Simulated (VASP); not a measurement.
Write the native input for VASP 6.6.1 that does the following.

- Task: single point
- Functional: r2SCAN
- Potentials or basis: VASP PAW PBE potentials, release 64 (Si)
- Cutoff: 520 eV
- k mesh: 6 × 6 × 4
- Occupations: gaussian, width 0.1 eV
- Spin: no spin polarisation
- Dipole correction: no
- Further INCAR settings: ALGO = Normal; EDIFF = 1e-07; NBANDS = 16

Si:

```
Si
1.0
     3.79598    0.00000    0.00000
    -1.89799    3.28742    0.00000
     0.00000    0.00000    6.27276
Si
4
Direct
  0.66667 0.33333 0.06298
  0.33333 0.66667 0.56298
  0.66667 0.33333 0.43702
  0.33333 0.66667 0.93702
```

These files were run (other wordings do the same):

POSCAR

```
Si
1.0
    3.7959809375      0.0000000000      0.0000000000
   -1.8979904688      3.2874159241      0.0000000000
    0.0000000000      0.0000000000      6.2727649027
Si
4
Direct
    0.6666666667      0.3333333333      0.0629814340
    0.3333333333      0.6666666667      0.5629814340
    0.6666666667      0.3333333333      0.4370185660
    0.3333333333      0.6666666667      0.9370185660
```

INCAR.step1

```
PREC = Accurate
ENCUT = 520
ISMEAR = 0
SIGMA = 0.1
LREAL = False
LASPH = True
NELM = 80
NBANDS = 16
GGA = PE
ALGO = Normal
EDIFF = 1E-4
LWAVE = True
LCHARG = False
```

INCAR.step2

```
PREC = Accurate
ENCUT = 520
EDIFF = 1E-7
ISMEAR = 0
SIGMA = 0.1
LREAL = False
LASPH = True
NELM = 80
ALGO = Normal
ISIF = 2
LWAVE = False
LCHARG = False
METAGGA = R2SCAN
LMIXTAU = True
NBANDS = 16
ISTART = 1
```

KPOINTS

```
Automatic mesh
0
Gamma
  6 6 4
```

Potentials or basis: VASP PAW PBE potentials, release 64 (Si).

Command:

```console
$ cat potpaw_PBE.64/Si/POTCAR > POTCAR
$ cp INCAR.step1 INCAR
$ mpirun -np 1 vasp_std > vasp.out
$ cp INCAR.step2 INCAR
$ mpirun -np 1 vasp_std > vasp.out
```

It gave:

```
Pressure               : 2.9 GPa
Band gap on the k mesh : 0.55 eV, indirect (least direct gap 1.45 eV)
```

Caveat: the PAW data sets were made with another functional, which shifts forces and pressure a little.

Run time: 68 s on 1 thread of Intel Xeon 8259CL (shared host), peak memory 0.19 GiB.
